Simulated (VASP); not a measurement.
# Sn4Pd with LDA: from relaxation to properties

How well does LDA reproduce what experiment finds for Sn4Pd? The cell is relaxed first, and properties follow on it. The steps: full relaxation (LDA), second relaxation, single point with fields (LDA), band structure (LDA), total and projected DOS (LDA), vibrations at Γ (LDA), band structure (LDA + SOC) and a single point (LDA), changed input. The start is a cell from a database of measured crystal structures.

Main program and level: VASP 6.6.1; LDA; plane waves and PAW (Sn_d, Pd), in the first sound run; inputs show where later runs differ.

Experimental background.

“Enhanced electron correlations in the new binary stannide PdSn4: a homologue of the Dirac nodal arc semimetal PtSn4” (2017, arxiv:1707.00216) reports for PdSn4, orthorhombic PtSn4-type, by single crystal X-ray diffraction (self-flux grown single crystal, 300 K): lattice constant b (b axis, perpendicular to the layers) 11.451 ± 0.003 Å [room-temperature value from (0 2l 0) reflections only].

## Step 1: The starting structure

Before any relaxation, the start is as follows. The structure is orthorhombic, space group Ccce (No. 68). Conventional cell: a = 6.442 Å, b = 11.445 Å, c = 6.389 Å, α = 90.00°, β = 90.00°, γ = 90.00°. Nearest to Sn lie 2 Pd at 2.78 to 2.80 Å and 2 Sn at 3.01 to 3.07 Å. Nearest to Pd lie 8 Sn at 2.78 to 2.80 Å. Farther neighbours are not listed.

## Step 2: Full relaxation (LDA)

Properties are meant for the cell that this level of theory prefers, so cell and atoms are relaxed first (ISIF = 3) until forces and stress are small; EDIFFG sets the threshold. LDA, the lowest rung, knows the local density alone.

The input, INCAR:

```
SYSTEM = Sn4Pd
PREC = Accurate
ENCUT = 400
EDIFF = 1E-06
NELM = 100
ISMEAR = 1
SIGMA = 0.2
LREAL = .FALSE.
ALGO = Normal
GGA = CA
NBANDS = 81
LASPH = .TRUE.
LORBIT = 11
LWAVE = .FALSE.
LCHARG = .FALSE.
KPAR = 8
IBRION = 2
NSW = 60
ISIF = 3
EDIFFG = -0.01
```

The input, POSCAR:

```
Sn4Pd
1.0
    3.2208500000     -5.7226000000      0.0000000000
    3.2208500000      5.7226000000      0.0000000000
    0.0000000000      0.0000000000      6.3886000000
Sn Pd
8 2
Direct
    0.9579200000      0.7045400000      0.8301000000
    0.0420800000      0.2954600000      0.8301000000
    0.7045400000      0.9579200000      0.1699000000
    0.2954600000      0.0420800000      0.1699000000
    0.5420800000      0.7954600000      0.6699000000
    0.4579200000      0.2045400000      0.6699000000
    0.7954600000      0.5420800000      0.3301000000
    0.2045400000      0.4579200000      0.3301000000
    0.5000000000      0.5000000000      0.0000000000
    0.0000000000      0.0000000000      0.5000000000
```

The input, KPOINTS:

```
Automatic mesh
0
Gamma
4 4 4
0 0 0
```

PAW data sets: Sn_d and Pd (LDA family, release 64).

Launch:

```bash
mpirun -np 8 vasp_std
```

Log:

```text
[banner, memory and clock lines left out]
running    8 mpi-ranks, on    1 nodes
 distrk:  each k-point on    1 cores,    8 groups
 distr:  one band on    1 cores,    1 groups

 POSCAR found type information on POSCAR SnPd
 POSCAR found :  2 types and      10 ions
|                                                                             |
|           W    W    AA    RRRRR   N    N  II  N    N   GGGG   !!!           |
|           W    W   A  A   R    R  NN   N  II  NN   N  G    G  !!!           |
|           W    W  A    A  R    R  N N  N  II  N N  N  G       !!!           |
|           W WW W  AAAAAA  RRRRR   N  N N  II  N  N N  G  GGG   !            |
|           WW  WW  A    A  R   R   N   NN  II  N   NN  G    G                |
|           W    W  A    A  R    R  N    N  II  N    N   GGGG   !!!           |
|                                                                             |
|     For optimal performance we recommend to set                             |
|       NCORE = 2 up to number-of-cores-per-socket                            |
|     NCORE specifies how many cores store one orbital (NPAR=cpu/NCORE).      |
|     This setting can greatly improve the performance of VASP for DFT.       |
|     The default, NCORE=1 might be grossly inefficient on modern             |
|     multi-core architectures or massively parallel machines. Do your        |
|     Unfortunately you need to use the default for GW and RPA                |
|     calculations (for HF NCORE is supported but not extensively tested      |
|     yet).                                                                   |
|                                                                             |

 LDA part: xc-table for (Slater(with rela. corr.)+CA(PZ))
 , standard interpolation
 POSCAR, INCAR and KPOINTS ok, starting setup
 FFT: planning ... GRIDC
 FFT: planning ... GRID_SOFT
 FFT: planning ... GRID
 WAVECAR not read
 entering main loop
       N       E                     dE             d eps       ncg     rms          rms(c)
DAV:   1     0.159725169284E+04    0.15973E+04   -0.51642E+04  3602   0.226E+03
DAV:   2     0.245360596121E+03   -0.13519E+04   -0.13143E+04  3402   0.678E+02
DAV:   3    -0.306146817321E+02   -0.27598E+03   -0.26562E+03  3558   0.234E+02
DAV:   4    -0.517138976103E+02   -0.21099E+02   -0.20581E+02  3931   0.696E+01
DAV:   5    -0.524034290391E+02   -0.68953E+00   -0.68690E+00  3828   0.129E+01    0.968E+00
DAV:   6    -0.518684245238E+02    0.53500E+00   -0.20025E+00  3860   0.693E+00    0.454E+00
DAV:   7    -0.517066903057E+02    0.16173E+00   -0.58817E-01  3819   0.475E+00    0.296E+00
DAV:   8    -0.516332715201E+02    0.73419E-01   -0.24005E-01  3684   0.224E+00    0.412E-01
DAV:   9    -0.516311647402E+02    0.21068E-02   -0.29297E-02  4419   0.977E-01    0.279E-01
DAV:  10    -0.516306561423E+02    0.50860E-03   -0.50169E-03  4578   0.349E-01    0.607E-02
DAV:  11    -0.516306299055E+02    0.26237E-04   -0.41985E-04  3747   0.112E-01    0.386E-02
DAV:  12    -0.516306266015E+02    0.33040E-05   -0.53916E-05  3940   0.409E-02    0.727E-03
DAV:  13    -0.516306265474E+02    0.54100E-07   -0.71249E-06  3080   0.164E-02
   1 F= -.51630627E+02 E0= -.51630348E+02  d E =-.516306E+02
 curvature:   0.00 expect dE= 0.000E+00 dE for cont linesearch  0.000E+00
 trial: gam= 0.00000 g(F)=  0.654E-02 g(S)=  0.139E+00 ort = 0.000E+00 (trialstep = 0.100E+01)
 search vector abs. value=  0.146E+00
 bond charge predicted
       N       E                     dE             d eps       ncg     rms          rms(c)
DAV:   1    -0.547587263541E+02   -0.31281E+01   -0.61705E+01  4310   0.606E+01    0.110E+01
DAV:   2    -0.524791973946E+02    0.22795E+01   -0.96616E+00  3926   0.226E+01    0.556E+00
DAV:   3    -0.518080228092E+02    0.67117E+00   -0.15159E+00  3833   0.932E+00    0.227E+00
DAV:   4    -0.516663242671E+02    0.14170E+00   -0.61103E-01  4417   0.513E+00    0.817E-01
DAV:   5    -0.516523657815E+02    0.13958E-01   -0.65966E-02  3884   0.161E+00    0.387E-01
DAV:   6    -0.516490253066E+02    0.33405E-02   -0.12912E-02  3778   0.511E-01    0.128E-01
DAV:   7    -0.516491528754E+02   -0.12757E-03   -0.10308E-03  4191   0.195E-01    0.101E-01
DAV:   8    -0.516490118653E+02    0.14101E-03   -0.27365E-04  4368   0.884E-02    0.302E-02
DAV:   9    -0.516490009324E+02    0.10933E-04   -0.70397E-05  3449   0.311E-02    0.902E-03
DAV:  10    -0.516490011430E+02   -0.21067E-06   -0.61296E-06  3285   0.148E-02
   2 F= -.51649001E+02 E0= -.51649159E+02  d E =-.183746E-01
[...]
3 F= -.51673327E+02 E0= -.51673285E+02  d E =-.427008E-01
[...]
4 F= -.51673314E+02 E0= -.51673277E+02  d E =-.426870E-01
[...]
5 F= -.51675114E+02 E0= -.51675446E+02  d E =-.180083E-02
 trial-energy change:   -0.001801  1 .order   -0.001791   -0.002596   -0.000985
 step:   1.4477(harm=  1.4788)  dis= 0.00092  next Energy=   -51.675401 (dE=-0.209E-02)
 bond charge predicted
       N       E                     dE             d eps       ncg     rms          rms(c)
DAV:   1    -0.516787758715E+02   -0.36611E-02   -0.12046E-01  3770   0.152E+00    0.320E-01
DAV:   2    -0.516767340934E+02    0.20418E-02   -0.86829E-03  4011   0.934E-01    0.197E-01
DAV:   3    -0.516755869540E+02    0.11471E-02   -0.16380E-03  4754   0.376E-01    0.959E-02
DAV:   4    -0.516754154590E+02    0.17149E-03   -0.12273E-03  4285   0.204E-01    0.242E-02
DAV:   5    -0.516754263170E+02   -0.10858E-04   -0.28436E-04  3813   0.147E-01    0.149E-02
DAV:   6    -0.516754251751E+02    0.11419E-05   -0.10659E-05  4159   0.341E-02    0.648E-03
DAV:   7    -0.516754250497E+02    0.12533E-06   -0.19704E-06  2106   0.101E-02
   6 F= -.51675425E+02 E0= -.51675984E+02  d E =-.211146E-02
 curvature:  -0.77 expect dE=-0.104E-03 dE for cont linesearch -0.977E-06
 trial: gam=-0.02518 g(F)=  0.277E-04 g(S)=  0.109E-03 ort = 0.612E-04 (trialstep = 0.102E+01)
 search vector abs. value=  0.135E-03
 reached required accuracy - stopping structural energy minimisation
```

Wall time 3.4 min (8 MPI ranks of Intel Xeon Platinum 8488C (Sapphire Rapids), shared host); peak memory 3.3 GiB.

Lines that name or quote the potential files are left out of all logs, and their timing lines are given in words.

From OUTCAR (step 2):

```text
ion  position               nearest neighbor table
   1  0.958  0.705  0.830-  10 2.78   9 2.80   2 3.01   4 3.07   5 3.25   7 3.36   7 3.36   6 3.38
                             6 3.38   3 3.62   2 3.62   5 3.71
   2  0.042  0.295  0.830-  10 2.78   9 2.80   1 3.01   3 3.07   6 3.25   8 3.36   8 3.36   5 3.38
                             5 3.38   4 3.62   1 3.62   6 3.71
   3  0.705  0.958  0.170-  10 2.78   9 2.80   4 3.01   2 3.07   7 3.25   5 3.36   5 3.36   8 3.38
                             8 3.38   1 3.62   4 3.62   7 3.71
   4  0.295  0.042  0.170-  10 2.78   9 2.80   3 3.01   1 3.07   8 3.25   6 3.36   6 3.36   7 3.38
                             7 3.38   2 3.62   3 3.62   8 3.71
   5  0.542  0.795  0.670-   9 2.78  10 2.80   6 3.01   8 3.07   1 3.25   3 3.36   3 3.36   2 3.38
                             2 3.38   7 3.62   6 3.62   1 3.71
   6  0.458  0.205  0.670-   9 2.78  10 2.80   5 3.01   7 3.07   2 3.25   4 3.36   4 3.36   1 3.38
                             1 3.38   8 3.62   5 3.62   2 3.71
   7  0.795  0.542  0.330-   9 2.78  10 2.80   8 3.01   6 3.07   3 3.25   1 3.36   1 3.36   4 3.38
                             4 3.38   5 3.62   8 3.62   3 3.71
   8  0.205  0.458  0.330-   9 2.78  10 2.80   7 3.01   5 3.07   4 3.25   2 3.36   2 3.36   3 3.38
                             3 3.38   6 3.62   7 3.62   4 3.71
   9  0.500  0.500  0.000-   5 2.78   6 2.78   7 2.78   8 2.78   1 2.80   2 2.80   3 2.80   4 2.80

  LATTYP: Found a base centered orthorhombic cell.
 ALAT       =     6.4417000000
 B/A-ratio  =     1.7767359548
 C/A-ratio  =     0.9917568344

 Subroutine GETGRP returns: Found  8 space group operations
 (whereof  4 operations were pure point group operations)

The static configuration has the point symmetry D_2 .
 The point group associated with its full space group is D_2h.

 Found     21 irreducible k-points:

   k-points           NKPTS =     21   k-points in BZ     NKDIM =     21   number of bands    NBANDS=     81

   dimension x,y,z NGX =    48 NGY =   48 NGZ =   42
   dimension x,y,z NGXF=    96 NGYF=   96 NGZF=   84

   ENCUT  =  400.0 eV  29.40 Ry    5.42 a.u.  10.71 10.71 10.42*2*pi/ulx,y,z

   NELECT =     132.0000    total number of electrons

 k-points in reciprocal lattice and weights: Automatic mesh
   0.00000000  0.00000000  0.00000000       0.016
   0.25000000  0.00000000  0.00000000       0.062
   0.50000000  0.00000000  0.00000000       0.031
   0.25000000  0.25000000  0.00000000       0.031
   0.50000000  0.25000000  0.00000000       0.062
  -0.25000000  0.25000000  0.00000000       0.031
   0.50000000  0.50000000  0.00000000       0.016
   0.00000000  0.00000000  0.25000000       0.031
   0.25000000  0.00000000  0.25000000       0.125
[...]
-0.25000000  0.25000000  0.50000000       0.031
   0.50000000  0.50000000  0.50000000       0.016

 average (electrostatic) potential at core
       1 -97.7309       2 -97.7309       3 -97.7309       4 -97.7309       5 -97.7309
       6 -97.7309       7 -97.7309       8 -97.7309       9 -72.5605      10 -72.5605

 E-fermi :   9.0310

 k-point     1 :       0.0000    0.0000    0.0000
  band No.  band energies     occupation
    ...
     65       8.0804      2.00000
     66       8.5073      2.00134
     67       8.7170      2.04892
     68       8.7592      2.06632
     69       9.0821      0.58282
     70       9.2854     -0.07027
     71       9.9386     -0.00000
     72      12.3481     -0.00000
     73      12.8430     -0.00000
     74      13.5220      0.00000
    ...

 k-point     2 :       0.2500    0.0000    0.0000
  band No.  band energies     occupation
    ...
     63       6.7672      2.00000
     64       7.5042      2.00000
     65       7.7346      2.00000
     66       8.6884      2.03599
     67       9.0344      0.97119
     68       9.5391     -0.00193
     69      10.0234     -0.00000
     70      10.2062     -0.00000
     71      10.9123     -0.00000
     72      11.3094     -0.00000
    ...

 k-point     3 :       0.5000    0.0000    0.0000
  band No.  band energies     occupation
    ...
     62       6.5985      2.00000
     63       7.4423      2.00000
     64       7.4423      2.00000
     65       8.0546      2.00000
     66       8.0546      2.00000
     67      10.1299     -0.00000
     68      10.1299     -0.00000
     69      10.5103     -0.00000
     70      10.5103     -0.00000
     71      11.3848     -0.00000
    ...

  Total        0.0894698      0.0799045      0.0900209      0.0000000      0.0000000      0.0000000
  in kB        0.6239362      0.5572305      0.6277793      0.0000000      0.0000000      0.0000000
  external PRESSURE =       0.6029820 kB  Pullay stress =       0.0000000 kB

  energy-cutoff  :      400.00
  volume of cell :      229.75
      direct lattice vectors                 reciprocal lattice vectors
     3.171174301 -5.701519783  0.000000000     0.157670299 -0.087695916  0.000000000
     3.171174301  5.701519783  0.000000000     0.157670299  0.087695916  0.000000000
     0.000000000  0.000000000  6.353402007     0.000000000  0.000000000  0.157395990

 POSITION                                       TOTAL-FORCE (eV/Angst)
 -----------------------------------------------------------------------------------
      5.27251     -1.44061      5.27348         0.005653     -0.001537     -0.006126
      1.06984      1.44061      5.27348        -0.005653      0.001537     -0.006126
      5.27251      1.44061      1.07992         0.005653      0.001537      0.006126
      1.06984     -1.44061      1.07992        -0.005653     -0.001537      0.006126
      4.24102      1.44061      4.25662        -0.005653      0.001537      0.006126
      2.10133     -1.44061      4.25662         0.005653     -0.001537      0.006126
      4.24102     -1.44061      2.09678        -0.005653     -0.001537     -0.006126
      2.10133      1.44061      2.09678         0.005653      0.001537     -0.006126
      3.17117      0.00000      6.35340         0.000000     -0.000000      0.000000
      0.00000      0.00000      3.17670         0.000000     -0.000000      0.000000
 -----------------------------------------------------------------------------------
    total drift:                                0.000000      0.000000      0.000000

  FREE ENERGIE OF THE ION-ELECTRON SYSTEM (eV)
  ---------------------------------------------------
  free  energy   TOTEN  =       -51.6754250497 eV

  energy  without entropy=      -51.6771012924  energy(sigma->0) =      -51.67598380

 reached required accuracy - stopping structural energy minimisation

 total charge
# of ion       s       p       d       tot
------------------------------------------
    1        1.244   1.039   9.997  12.280
    2        1.244   1.039   9.997  12.280
    3        1.244   1.039   9.997  12.280
    4        1.244   1.039   9.997  12.280
    5        1.244   1.039   9.997  12.280
    6        1.244   1.039   9.997  12.280
    7        1.244   1.039   9.997  12.280
    8        1.244   1.039   9.997  12.280
    9        0.509   0.570   8.574   9.654
   10        0.509   0.570   8.574   9.654
--------------------------------------------------
tot         10.972   9.455  97.123 117.551

[... 3 further parts left out ...]
```

CONTCAR:

```
Sn4Pd
   1.00000000000000
     3.1711743013386213   -5.7015197833870550    0.0000000000000000
     3.1711743013386213    5.7015197833870550    0.0000000000000000
     0.0000000000000000    0.0000000000000000    6.3534020073630701
  Sn              Pd
     8     2
Direct
     0.9576531252090907    0.7049817822475553    0.8300251720795039
     0.0423468747909093    0.2950182177524447    0.8300251720795039
     0.7049817822475553    0.9576531252090907    0.1699748279204961
     0.2950182177524447    0.0423468747909093    0.1699748279204961
     0.5423468747909093    0.7950182177524447    0.6699748279204961
     0.4576531252090907    0.2049817822475552    0.6699748279204961
     0.7950182177524447    0.5423468747909093    0.3300251720795039
     0.2049817822475552    0.4576531252090907    0.3300251720795039
     0.5000000000000000    0.5000000000000000    1.0000000000000000
     0.0000000000000000    0.0000000000000000    0.5000000000000000
```

The k-mesh is coarse for a metal. The run keeps the 8 symmetry operations of its start, so it cannot find a distortion of lower symmetry.

Step by step:

```
step  energy less that of the first step (eV)  largest force (eV/Å)  pressure (GPa)  volume (Å³)
   1                                   0.0000                0.1302           -2.05       235.50
   2                                  -0.0184                0.1061            1.83       225.39
   3                                  -0.0427                0.0143            0.05       229.64
   4                                  -0.0427                0.0142            0.11       229.52
   5                                  -0.0445                0.0091            0.08       229.67
   6                                  -0.0448                0.0085            0.06       229.75
```

```
conventional cell, symmetrised  before   after  change
                         a (Å)   6.442   6.342  -1.5 %
                         b (Å)  11.445  11.403  -0.4 %
                         c (Å)   6.389   6.353  -0.6 %
              volume (Å³/atom)   23.55   22.97  -2.4 %
```

Final coordinates:

```xyz
10
Lattice="3.1712 -5.7015 0.0000 3.1712 5.7015 0.0000 0.0000 0.0000 6.3534" Properties=species:S:1:pos:R:3 pbc="T T T"
Sn    5.2725   -1.4406    5.2735
Sn    1.0698    1.4406    5.2735
Sn    5.2725    1.4406    1.0799
Sn    1.0698   -1.4406    1.0799
Sn    4.2410    1.4406    4.2566
Sn    2.1013   -1.4406    4.2566
Sn    4.2410   -1.4406    2.0968
Sn    2.1013    1.4406    2.0968
Pd    3.1712    0.0000    0.0000
Pd    0.0000    0.0000    3.1767
```

Numbers from this step:

```yaml
electrons: 132
bands: 81
irreducible_k_points: 21
symmetry_operations: 8
free_energy_toten: -51.6754 eV
energy_at_zero_smearing: -51.6760 eV
fermi_energy: 9.031 eV
pressure: 0.06030 GPa
metallic: yes
scf_cycles_over_all_ionic_steps: 52
```

It ends with a largest force of 0.008 eV/Å and a pressure of 0.06 GPa. The volume lies -2.4 % from that of the database's start, which holds the thermal and zero-point expansion of its experiment.

(Part 1 of 5 ends here.)

[Lines on the potential files, build, host, timing and source positions are cut from VASP's logs without a mark.]

[Logs are printed without paths, hosts, clocks, repeated set-up lines and the standing remarks that a program may print on its own settings, such as how far it seeks lower states.]

[Hosts, paths, dates, database ids (printed as entryN), source tags and the programs' standing remarks are cut or masked in the printed files.]

[A measured line is paired with the nearest computed mode of its activity, which favours agreement.]

[In band tables of VASP the shares of atoms and orbitals are scaled to a sum of 1 inside the atoms' spheres.]
